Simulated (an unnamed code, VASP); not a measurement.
## LaMg2 in VASP and in the unnamed code

File INCAR:

```
SYSTEM = LaMg2
ALGO = Normal
EDIFF = 1E-6
EDIFFG = -0.002
ENCUT = 600
GGA = PS
IBRION = 2
ISIF = 3
ISMEAR = 0
IVDW = 12
LASPH = .TRUE.
LCHARG = .FALSE.
LREAL = .FALSE.
LWAVE = .FALSE.
NELM = 100
NSW = 100
PREC = Accurate
SIGMA = 0.1
```

The input KPOINTS:

```
k-points
0
G
  8 8 8
  0 0 0
```

POSCAR

```
LaMg2
1.0
    0.0000000000      4.2595476500      4.2595476500
    4.2595476500      0.0000000000      4.2595476500
    4.2595476500      4.2595476500      0.0000000000
La Mg
2 4
Direct
    0.7500000000      0.7500000000      0.7500000000
    0.5000000000      0.5000000000      0.5000000000
    0.1250000000      0.1250000000      0.1250000000
    0.6250000000      0.1250000000      0.1250000000
    0.1250000000      0.1250000000      0.6250000000
    0.1250000000      0.6250000000      0.1250000000
```

Input for the unnamed code:

```yaml
crystal:
  lattice:
    - [0.0, 4.25954765, 4.25954765]
    - [4.25954765, 0.0, 4.25954765]
    - [4.25954765, 4.25954765, 0.0]
  atoms:
    - { symbol: La, position: [0.75, 0.75, 0.75] }
    - { symbol: La, position: [0.5, 0.5, 0.5] }
    - { symbol: Mg, position: [0.125, 0.125, 0.125] }
    - { symbol: Mg, position: [0.625, 0.125, 0.125] }
    - { symbol: Mg, position: [0.125, 0.125, 0.625] }
    - { symbol: Mg, position: [0.125, 0.625, 0.125] }
basis:
  ecutwfc: 420
kpoints:
  mp_grid: { grid: [8, 8, 8] }
hamiltonian:
  xc: pbesol
  dispersion: d3bj
scf:
  occupations: { method: gaussian, width: 0.1 }
output:
  forces: true
  stress: true
  eigenvalues: true
  write_density: true
  write_potential: true
  elf: true
  volumetric_format: npy
relax:
  adjacent_minimum: "off"
  f_tol: 0.002
  max_steps: 80
  cell: { stress_tol: 0.02 }
```

Alike in both runs: task relaxation of cell and atoms; functional PBEsol; dispersion D3(BJ); k mesh 8 × 8 × 8; occupations gaussian, width 0.1 eV; no spin polarisation.

|  | VASP | unnamed code |
| --- | --- | --- |
| version | VASP 6.6.1 | unnamed code |
| potentials or method | VASP PAW PBE potentials, release 64 (La, Mg) | scalar-relativistic, plane waves, PAW |
| plane-wave cutoff (eV) | 600 | 420 |
| valence electrons in the cell | 30 | 62 |

|  | VASP | unnamed code | unnamed code less VASP |
| --- | --- | --- | --- |
| gap on the k mesh at the Fermi level, each at its own relaxed structure (eV) | none | none | - |
| relaxed volume (Å³/atom) | 25.78 | 25.76 | -0.020 |
| relaxed length of the cell vector where the two differ most in proportion (Å) | 6.025 | 6.024 | -0.0015 |

VASP's potentials were made for PBE, not for PBEsol. A gap of «none» marks a metal or a gap that the smearing closes. VASP's potentials hold 30 valence electrons a cell and the unnamed code's 62, so a difference there can come from the potentials and not from the codes.

Spin-orbit coupling is off throughout.

Cost of the runs:

|  | VASP | unnamed code |
| --- | --- | --- |
| wall time | not given | 15 s |
| run on | 1 core | 1 thread |
| processor | Intel Xeon Platinum 8559C (Emerald Rapids) | Intel Xeon Platinum 8488C (Sapphire Rapids) |
| launch command | `mpirun -np 1 vasp_std > vasp.out` | `dft run input.yaml --threads 1 --pin off --max-ram 3072MiB --backend cpu --events-out ev --progress --plain --runs-dir out` |

Each run was timed once on a shared host, so it is rough. The unnamed code's time covers its whole relaxation, of 2 steps. The unnamed code was a development build. These times show the scale of the cost.
